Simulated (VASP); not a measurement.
# TiMo3 (Immm) in VASP: further runs, part 2 of 2

VASP 6.6.1. The steps go on from the part before.

### Step 3. Single point, LDA

Contents of INCAR:

```
SYSTEM = TiMo3
  ALGO = Fast
  EDIFF = 1E-6
  ENCUT = 520
  GGA = CA
  ISIF = 2
  ISMEAR = -1
  LASPH = .TRUE.
  LCHARG = .FALSE.
  LREAL = .FALSE.
  LWAVE = .FALSE.
  NBANDS = 35
  NELM = 100
  PREC = Accurate
  SIGMA = 0.05
```

Contents of KPOINTS:

```
k-points
0
G
  10 10 10
  0 0 0
```

Contents of POSCAR:

```
TiMo3
1.0
   -1.5826049850      2.2105175900      4.4750759100
    1.5826049850     -2.2105175900      4.4750759100
    1.5826049850      2.2105175900     -4.4750759100
Mo Ti
3 1
Direct
    0.0000000000      0.5000000000      0.5000000000
    0.2434091200      0.2434091200      0.0000000000
    0.7565908800      0.7565908800      0.0000000000
    0.5000000000      0.0000000000      0.5000000000
```

Potentials or basis: VASP PAW LDA potentials, release 64 (Mo_sv, Ti_sv).

Launch:

```
$ cat potpaw_LDA.64/Mo_sv/POTCAR potpaw_LDA.64/Ti_sv/POTCAR > POTCAR
$ mpirun -np 1 vasp_std > vasp.out
```

OUTCAR:

```text
SYSTEM = TiMo3
   EDIFF = 1E-6
   ENCUT = 520
   GGA = CA
   ISIF = 2
   ISMEAR = -1
   LASPH = .TRUE.
   LREAL = .FALSE.
   NELM = 100
   PREC = Accurate

 ion  position               nearest neighbor table
   1  0.000  0.500  0.500-   2 2.69   3 2.69   2 2.69   3 2.69   4 2.72   4 2.72   4 2.72   4 2.72
                             2 3.19   3 3.19   2 3.19   3 3.19
   2  0.243  0.243  0.000-   1 2.69   1 2.69   3 2.72   3 2.72   3 2.72   3 2.72   4 2.79   4 2.79
                             4 3.10   4 3.10   1 3.19   1 3.19
   3  0.757  0.757  0.000-   1 2.69   1 2.69   2 2.72   2 2.72   2 2.72   2 2.72   4 2.79   4 2.79
                             4 3.10   4 3.10   1 3.19   1 3.19
   4  0.500  0.000  0.500-   1 2.72   1 2.72   1 2.72   1 2.72   3 2.79   2 2.79   2 2.79   3 2.79
                             2 3.10   2 3.10   3 3.10   3 3.10

  LATTYP: Found a body centered orthorhombic cell.
 ALAT       =     3.1652099700
 B/A-ratio  =     1.3967588950
 C/A-ratio  =     2.8276644851

  Lattice vectors:

 A1 = (  -1.5826049850,   2.2105175900,   4.4750759100)
 A2 = (   1.5826049850,  -2.2105175900,   4.4750759100)
 A3 = (   1.5826049850,   2.2105175900,  -4.4750759100)

Analysis of symmetry for initial positions (statically):
=====================================================================
 Subroutine PRICEL returns:
 Original cell was already a primitive cell.

 Routine SETGRP: Setting up the symmetry group for a
 body centered orthorhombic supercell.

 Subroutine GETGRP returns: Found  8 space group operations
 (whereof  8 operations were pure point group operations)
 out of a pool of  8 trial point group operations.

The static configuration has the point symmetry D_2h.

Analysis of symmetry for dynamics (positions and initial velocities):
=====================================================================
 Subroutine PRICEL returns:
 Original cell was already a primitive cell.

 Routine SETGRP: Setting up the symmetry group for a
 body centered orthorhombic supercell.

 Subroutine GETGRP returns: Found  8 space group operations
 (whereof  8 operations were pure point group operations)
 out of a pool of  8 trial point group operations.

The dynamic configuration has the point symmetry D_2h.

 Subroutine INISYM returns: Found  8 space group operations
 (whereof  8 operations are pure point group operations),
 and found     1 'primitive' translations

----------------------------------------------------------------------------------------

                                     Primitive cell

  volume of cell :      62.6220

  direct lattice vectors                    reciprocal lattice vectors
    -1.582604985  2.210517590  4.475075910     0.000000000  0.226191369  0.111729948
     1.582604985 -2.210517590  4.475075910     0.315934807  0.000000000  0.111729948
     1.582604985  2.210517590 -4.475075910     0.315934807  0.226191369  0.000000000

  length of vectors
     5.236156124  5.236156124  5.236156124     0.252281820  0.335109510  0.388558023

  position of ions in fractional coordinates (direct lattice)
     0.000000000  0.500000000  0.500000000
     0.243409120  0.243409120  0.000000000
     0.756590880  0.756590880  0.000000000
     0.500000000  0.000000000  0.500000000

[... 30 lines left out ...]

 Found    171 irreducible k-points:

 Following reciprocal coordinates:
            Coordinates               Weight
  0.000000  0.000000  0.000000      1.000000
  0.100000 -0.000000  0.000000      4.000000
  0.200000 -0.000000  0.000000      4.000000
  0.300000  0.000000  0.000000      4.000000
  0.400000 -0.000000  0.000000      4.000000
  0.500000 -0.000000  0.000000      2.000000
[... 16 lines left out ...]
 -0.400000  0.200000 -0.000000      8.000000
 -0.300000  0.200000  0.000000      8.000000
 [... further k-points ...]
   k-points           NKPTS =    171   k-points in BZ     NKDIM =    171   number of bands    NBANDS=     35
   number of dos      NEDOS =    301   number of ions     NIONS =      4
   total plane-waves  NPLWV =  64000
   dimension x,y,z NGX =    40 NGY =   40 NGZ =   40
   dimension x,y,z NGXF=    80 NGYF=   80 NGZF=   80
   ions per type =               3   1
   NGX,Y,Z   is equivalent  to a cutoff of  12.70, 12.70, 12.70 a.u.
   NGXF,Y,Z  is equivalent  to a cutoff of  25.40, 25.40, 25.40 a.u.
 SYSTEM =  TiMo3
   PREC   = accura    normal or accurate (medium, high low for compatibility)
   ISTART =      0    job   : 0-new  1-cont  2-samecut
   ICHARG =      2    charge: 1-file 2-atom 10-const
   ISPIN  =      1    spin polarized calculation?
   LNONCOLLINEAR =      F non collinear calculations
   LSORBIT =      F    spin-orbit coupling
   LASPH  =      T    aspherical Exc in radial PAW
   ENCUT  =  520.0 eV  38.22 Ry    6.18 a.u.   9.74  9.74  9.74*2*pi/ulx,y,z
   NELM   =    100;   NELMIN=  2; NELMDL= -5     # of ELM steps
   EDIFF  = 0.1E-05   stopping-criterion for ELM
   LREAL  =      F    real-space projection
   EDIFFG = 0.1E-04   stopping-criterion for IOM
   NSW    =      0    number of steps for IOM
   IBRION =     -1    ionic relax: 0-MD 1-quasi-New 2-CG
   NFREE  =      0    steps in history (QN), initial steepest desc. (CG)
   ISIF   =      2    stress and relaxation
   ISYM   =      2    0-nonsym 1-usesym 2-fastsym
   POTIM  = 0.5000    time-step for ionic-motion
   TEBEG  =    0.0;   TEEND  =   0.0 temperature during run
   PSTRESS=    0.0 pullay stress
   NELECT =      54.0000    total number of electrons
   NUPDOWN=      -1.0000    fix difference up-down
   EMIN   =  10.00;   EMAX   =-10.00  energy-range for DOS
   EFERMI =   0.00;   METHOD = LEGACY
   ISMEAR =    -1;   SIGMA  =   0.05  broadening in eV -4-tet -1-fermi 0-gaus
   EFERMI_NEDOS =   21; number of points for ismear=-14 and -15
   IALGO  =     68    algorithm
   IMIX   =      4    mixing-type and parameters
     AMIX     =   0.40;   BMIX     =  1.00
     AMIX_MAG =   1.60;   BMIX_MAG =  1.00
  volume/ion in A,a.u.               =      15.66       105.65
  Fermi-wavevector in a.u.,A,eV,Ry     =   1.558226  2.944620 33.035875  2.428068
  Thomas-Fermi vector in A             =   2.661761
   LORBIT       =      0    0 simple, 1 ext, 2 COOP (PROOUT), +10 PAW based schemes
   GGA     = CA    functional components
   LHFCALC =     F    Hartree Fock is set to
   AEXX    =    0.0000 exact exchange contribution
   IVDW    =     0    specifies the selected vdW correction
   LEPSILON=     F    determine dielectric tensor
   LRPA    =     F    only Hartree local field effects (RPA)
 non-spin polarized calculation
 RMM-DIIS sequential band-by-band and
  energy-cutoff  :      520.00
  volume of cell :       62.62
 maximum number of plane-waves:      1708
   NGX = 19   NGY = 19   NGZ = 19

 number of electron      54.0000002 magnetization

 Free energy of the ion-electron system (eV)
  ---------------------------------------------------
  ext. energy  EPLUGINS =         0.00000000
  ---------------------------------------------------
  free energy    TOTEN  =       -45.52154019 eV

  energy without entropy =      -45.50007402  energy(sigma->0) =      -45.51080711

 E-fermi :  11.2141     XC(G=0): -13.2698

 val. band max:       11.2053099446   @ k =  -0.1000   0.1000   0.0000
 cond. band min:      11.2170489470   @ k =  -0.2000  -0.3000   0.2000
 fundamental gap:      0.0117390024
 Fermi energy:        11.2140794008

 k-point     1 :       0.0000    0.0000    0.0000
  band No.  band energies     occupation
      1     -49.1474      2.00000
      2     -48.8753      2.00000
      3     -48.7583      2.00000
      4     -44.4694      2.00000
      5     -23.9129      2.00000
      6     -23.8617      2.00000
[... 901 lines left out ...]
     34      13.6967      0.00000
     35      14.6459      0.00000

 [... further k-points ...]

------------------------ aborting loop because EDIFF is reached ----------------------------------------

  FORCE on cell =-STRESS in cart. coord.  units (eV):
  Direction    XX          YY          ZZ          XY          YZ          ZX
  --------------------------------------------------------------------------------------
  -------------------------------------------------------------------------------------
  Total       -3.9356777     -3.6236254     -3.7269513      0.0000000      0.0000000      0.0000000
  in kB     -100.6939097    -92.7100846    -95.3536667      0.0000000      0.0000000      0.0000000
  external PRESSURE =     -96.2525537 kB  Pullay stress =       0.0000000 kB

 VOLUME and BASIS-vectors are now :
 -----------------------------------------------------------------------------
  energy-cutoff  :      520.00
  volume of cell :       62.62
      direct lattice vectors                 reciprocal lattice vectors
    -1.582604985  2.210517590  4.475075910     0.000000000  0.226191369  0.111729948
     1.582604985 -2.210517590  4.475075910     0.315934807  0.000000000  0.111729948
     1.582604985  2.210517590 -4.475075910     0.315934807  0.226191369  0.000000000

 POSITION                                       TOTAL-FORCE (eV/Angst)
 -----------------------------------------------------------------------------------
      1.58260      0.00000      0.00000         0.000000      0.000000     -0.000000
      0.00000      0.00000      2.17855        -0.000000     -0.000000      0.038408
      0.00000      0.00000      6.77160         0.000000      0.000000     -0.038408
      0.00000      2.21052      0.00000         0.000000      0.000000      0.000000
 -----------------------------------------------------------------------------------
    total drift:                                0.000000     -0.000000     -0.000000

  FREE ENERGIE OF THE ION-ELECTRON SYSTEM (eV)
  ---------------------------------------------------
  free  energy   TOTEN  =       -45.5215401901 eV

  energy  without entropy=      -45.5000740237  energy(sigma->0) =      -45.51080711
```

OSZICAR:

```text
N       E                     dE             d eps       ncg     rms          rms(c)
DAV:   1     0.764705529672E+03    0.76471E+03   -0.31122E+04 11978   0.175E+03
DAV:   2     0.174719032898E+01   -0.76296E+03   -0.74809E+03 12339   0.566E+02
DAV:   3    -0.468097175549E+02   -0.48557E+02   -0.46850E+02 18797   0.136E+02
[... 19 lines left out ...]
RMM:  23    -0.455215338643E+02   -0.30767E-05   -0.34202E-05 15462   0.218E-02    0.829E-03
RMM:  24    -0.455215367802E+02   -0.29160E-05   -0.30218E-05 15180   0.177E-02    0.758E-03
RMM:  25    -0.455215383007E+02   -0.15205E-05   -0.17106E-05 13954   0.161E-02    0.902E-04
RMM:  26    -0.455215394960E+02   -0.11952E-05   -0.12573E-05 12294   0.122E-02    0.219E-03
RMM:  27    -0.455215401901E+02   -0.69415E-06   -0.76044E-06 11935   0.107E-02
   1 F= -.45521540E+02 E0= -.45510807E+02  d E =-.214662E-01
```

Wall time 39 min (1 thread of Intel Xeon 8259CL, shared host); peak memory 0.43 GiB.

Results:

```
Free energy            : -45.5215 eV
Pressure               : -9.6 GPa
Largest force          : 0.038 eV/Å
Band gap on the k mesh : zero (bands 27 and 28 overlap by 2.39 eV)
```

Forces on the atoms (eV/Å):
```
Mo   0.000  0.000  0.000
Mo   0.000  0.000  0.038
Mo   0.000  0.000 -0.038
Ti   0.000  0.000  0.000
```

Caveat: the cell stands under tension.
